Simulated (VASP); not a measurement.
# CaC2 (I4/mmm) in VASP: further runs, part 2 of 2

VASP 6.6.1.

## 5. Single point, PBEsol (strain +0.025 along x and y, +0.025 along z)

The input, INCAR:

```
  ALGO = Normal
  EDIFF = 1E-6
  ENCUT = 520
  GGA = PS
  ISIF = 2
  ISMEAR = 0
  LASPH = T
  LCHARG = F
  LREAL = F
  LWAVE = F
  NBANDS = 16
  NELM = 100
  PREC = Accurate
  SIGMA = 0.05
```

The input, KPOINTS:

```
k-points
0
Gamma
  10 10 10
```

The input, POSCAR:

```
CaC2
1.0
   -1.9826560644      1.9826560644      3.2821640236
    1.9826560644     -1.9826560644      3.2821640236
    1.9826560644      1.9826560644     -3.2821640236
Ca C
1 2
Direct
    0.0000000000      0.0000000000      0.0000000000
    0.5978927200      0.5978927200      0.0000000000
    0.4021072800      0.4021072800      0.0000000000
```

Command:

```bash
$ cat potpaw_PBE.64/Ca_sv/POTCAR potpaw_PBE.64/C/POTCAR > POTCAR
$ mpirun -np 1 vasp_std > vasp.out
```

Run time: 34 s. Hardware: 1 thread of AMD EPYC 9R45 (Zen 5), shared host; peak memory 0.2 GiB.

It converged, with:

```
Free energy            : -21.0775 eV
Pressure               : -7.0 GPa
Largest force          : 1.290 eV/Å
Band gap on the k mesh : 1.34 eV (least direct gap 2.33 eV)
```

Forces on the atoms (eV/Å):
```
Ca   0.000  0.000  0.000
C    0.000  0.000 -1.290
C    0.000  0.000  1.290
```

Stress tensor (GPa, compression positive):
```
 -4.33   0.00   0.00
  0.00  -4.33   0.00
  0.00   0.00 -12.26
```

Levels at points of the mesh, in eV from the valence-band top:
| k point | band 5 | band 6 | band 7 | band 8 | band 9 | band 10 | band 11 | band 12 | band 13 | band 14 |
| --- | --- | --- | --- | --- | --- | --- | --- | --- | --- | --- |
| (0.00, 0.00, 0.00) | -12.57 | -2.53 | -2.39 | -0.87 | -0.87 | 3.16 | 3.16 | 4.25 | 4.88 | 5.67 |
| (0.50, 0.00, 0.00) | -12.18 | -4.15 | -2.23 | -1.63 | -0.80 | 4.65 | 5.68 | 5.83 | 6.03 | 6.12 |
| (0.50, 0.50, 0.00) | -12.27 | -3.12 | -2.55 | -1.46 | -0.99 | 1.34 | 5.57 | 6.16 | 6.88 | 7.11 |
| (0.50, 0.50, 0.50) | -12.32 | -4.47 | -1.47 | -1.47 | 0.00 | 3.21 | 5.39 | 6.04 | 6.39 | 6.39 |

Caveat: the cell differs from its parent crystal (strain +0.025 along x and y, +0.025 along z); the stress differs along the axes, from -12 to -4 GPa; the PAW data sets were made with another functional, which shifts forces and pressure a little. A k mesh can miss the band edges.

## 6. Single point, PBEsol (strain +0.050 along x and y, +0.000 along z)

The input, INCAR:

```
SYSTEM = CaC2
PREC = Accurate
ENCUT = 520
EDIFF = 1E-6
ISMEAR = 0
SIGMA = 0.05
LREAL = .False.
LASPH = .True.
NELM = 100
ALGO = Normal
ISIF = 2
LWAVE = .False.
LCHARG = .False.
GGA = PS
NBANDS = 16
```

The input, KPOINTS:

```
Automatic mesh
0
Gamma
  10 10 10
  0 0 0
```

The input, POSCAR:

```
CaC2
1.0
   -2.0310135294      2.0310135294      3.2021112425
    2.0310135294     -2.0310135294      3.2021112425
    2.0310135294      2.0310135294     -3.2021112425
Ca C
1 2
Direct
    0.0000000000      0.0000000000      0.0000000000
    0.5978927200      0.5978927200      0.0000000000
    0.4021072800      0.4021072800      0.0000000000
```

Potentials or basis: VASP PAW PBE potentials, release 64 (Ca_sv, C).

Command:

```bash
$ cat potpaw_PBE.64/Ca_sv/POTCAR potpaw_PBE.64/C/POTCAR > POTCAR
$ mpirun -np 1 vasp_std > vasp.out
```

OUTCAR:

```text
SYSTEM = CaC2
   PREC = Accurate
   ENCUT = 520
   EDIFF = 1E-6
   ISMEAR = 0
   LREAL = .False.
   LASPH = .True.
   NELM = 100
   ISIF = 2
   GGA = PS

 ion  position               nearest neighbor table
   1  0.000  0.000  0.000-   2 2.58   3 2.58
   2  0.598  0.598  0.000-   3 1.25   1 2.58
   3  0.402  0.402  0.000-   2 1.25   1 2.58

  LATTYP: Found a body centered tetragonal cell.
 ALAT       =     4.0620270588
 C/A-ratio  =     1.5766075391

  Lattice vectors:

 A1 = (  -2.0310135294,   2.0310135294,   3.2021112425)
 A2 = (   2.0310135294,  -2.0310135294,   3.2021112425)
 A3 = (   2.0310135294,   2.0310135294,  -3.2021112425)

Analysis of symmetry for initial positions (statically):
=====================================================================
 Subroutine PRICEL returns:
 Original cell was already a primitive cell.

 Routine SETGRP: Setting up the symmetry group for a
 body centered tetragonal supercell.

 Subroutine GETGRP returns: Found 16 space group operations
 (whereof 16 operations were pure point group operations)
 out of a pool of 16 trial point group operations.

[... 165 lines left out ...]

 val. band max:        0.7115938471   @ k =  -0.4000  -0.4000   0.4000
 cond. band min:       2.3674691028   @ k =   0.5000   0.5000  -0.0000
 fundamental gap:      1.6558752556
 Fermi energy:         0.9554588860

 k-point     1 :       0.0000    0.0000    0.0000
  band No.  band energies     occupation
      1     -38.2488      2.00000
      2     -19.3411      2.00000
      3     -19.3411      2.00000
      4     -19.1979      2.00000
      5     -11.7520      2.00000
      6      -1.6580      2.00000
[... 433 lines left out ...]
      3     -19.3835      2.00000
      4     -19.2307      2.00000
      5     -11.4520      2.00000
      6      -2.7741      2.00000
[... 8 lines left out ...]
     15       8.2782      0.00000
     16       8.7279      0.00000

 [... further k-points ...]

------------------------ aborting loop because EDIFF is reached ----------------------------------------

  FORCE on cell =-STRESS in cart. coord.  units (eV):
  Direction    XX          YY          ZZ          XY          YZ          ZX
  --------------------------------------------------------------------------------------
  -------------------------------------------------------------------------------------
  Total       -1.9373129     -1.9373129     -0.2895744      0.0000000      0.0000000      0.0000000
  in kB      -58.7473530    -58.7473530     -8.7810970      0.0000000      0.0000000      0.0000000
  external PRESSURE =     -42.0919343 kB  Pullay stress =       0.0000000 kB

 VOLUME and BASIS-vectors are now :
 -----------------------------------------------------------------------------
  energy-cutoff  :      520.00
  volume of cell :       52.84
      direct lattice vectors                 reciprocal lattice vectors
    -2.031013529  2.031013529  3.202111243     0.000000000  0.246182506  0.156146980
     2.031013529 -2.031013529  3.202111243     0.246182506  0.000000000  0.156146980
     2.031013529  2.031013529 -3.202111243     0.246182506  0.246182506  0.000000000

 POSITION                                       TOTAL-FORCE (eV/Angst)
 -----------------------------------------------------------------------------------
      0.00000      0.00000      0.00000        -0.000000     -0.000000      0.000000
      0.00000      0.00000      3.82904        -0.000000     -0.000000      0.880076
      0.00000      0.00000      2.57518         0.000000      0.000000     -0.880076
 -----------------------------------------------------------------------------------
    total drift:                                0.000000      0.000000      0.000000

  FREE ENERGIE OF THE ION-ELECTRON SYSTEM (eV)
  ---------------------------------------------------
  free  energy   TOTEN  =       -21.0504489962 eV

  energy  without entropy=      -21.0504489962  energy(sigma->0) =      -21.05044900
```

stdout:

```text
POSCAR found type information on POSCAR CaC
 POSCAR found :  2 types and       3 ions
 scaLAPACK will be used
 -----------------------------------------------------------------------------
|                                                                             |
|                                                                             |
|     You enforced a specific xc type in the INCAR file but a different       |
|     I HOPE YOU KNOW WHAT YOU ARE DOING!                                     |
|                                                                             |
 -----------------------------------------------------------------------------

 LDA part: xc-table for (Slater+PW92), standard interpolation
 POSCAR, INCAR and KPOINTS ok, starting setup
 FFT: planning ... GRIDC
 FFT: planning ... GRID_SOFT
 FFT: planning ... GRID
 WAVECAR not read
 entering main loop
```

Wall time 33 s (1 thread of AMD EPYC 9R45 (Zen 5), shared host); peak memory 0.2 GiB.

What came out:

* Free energy: -21.0504 eV
* Pressure: -4.2 GPa
* Largest force: 0.880 eV/Å
* Band gap on the k mesh: 1.66 eV (least direct gap 2.59 eV)

Forces on the atoms (eV/Å):
```
Ca   0.000  0.000  0.000
C    0.000  0.000  0.880
C    0.000  0.000 -0.880
```

Levels at points of the mesh, in eV from the valence-band top:
```
           k point  band 5  band 6  band 7  band 8  band 9  band 10  band 11  band 12  band 13  band 14
(0.00, 0.00, 0.00)  -12.46   -2.37   -2.10   -0.80   -0.80     3.34     3.34     4.56     4.77     5.70
(0.50, 0.00, 0.00)  -12.14   -3.90   -2.00   -1.50   -0.61     4.95     5.89     5.97     6.08     6.23
(0.50, 0.50, 0.00)  -12.20   -2.83   -2.42   -1.30   -0.94     1.66     6.15     6.20     6.87     7.09
(0.50, 0.50, 0.50)  -12.22   -4.08   -1.43   -1.43   -0.03     3.38     5.40     6.15     6.73     6.73
```

Caveat: the cell differs from its parent crystal (strain +0.050 along x and y, +0.000 along z); the cell stands under tension; the PAW data sets were made with another functional, which shifts forces and pressure a little.

## 7. Overview

| cell | gap on the mesh (eV) | pressure (GPa) | largest force (eV/Å) |
| --- | --- | --- | --- |
| a = 4.184 Å, angles 121.9, 121.9, 86.7°, 3 atoms | 1.81 | 6.7 | 6.39 |
| a = 4.256 Å, angles 124.5, 124.5, 82.4°, 3 atoms | 1.44 | -2.8 | 0.80 |
| a = 4.242 Å, angles 122.8, 122.8, 85.2°, 3 atoms | 1.75 | 0.7 | 3.39 |
| a = 4.317 Å, angles 125.3, 125.3, 81.0°, 3 atoms | 1.34 | -7.0 | 1.29 |
| a = 4.302 Å, angles 123.7, 123.7, 83.8°, 3 atoms | 1.66 | -4.2 | 0.88 |

Alike in all rows: task single point; level PBEsol; potentials or basis VASP PAW PBE potentials, release 64 (Ca_sv, C); no spin polarisation; k mesh 10 × 10 × 10; cutoff (eV) 520; smearing gaussian 0.05 eV.

Caveats: the PAW data sets were made with another functional, which shifts forces and pressure a little; the stress differs along the axes, from -6 to 31 GPa (at least some runs); the stress differs along the axes, from -6 to 13 GPa (at least some runs); the stress differs along the axes, from -12 to -4 GPa (at least some runs); the cell stands under tension (at least some runs).

Total energies depend on the potentials used, so only differences within one code and one set of settings carry meaning.
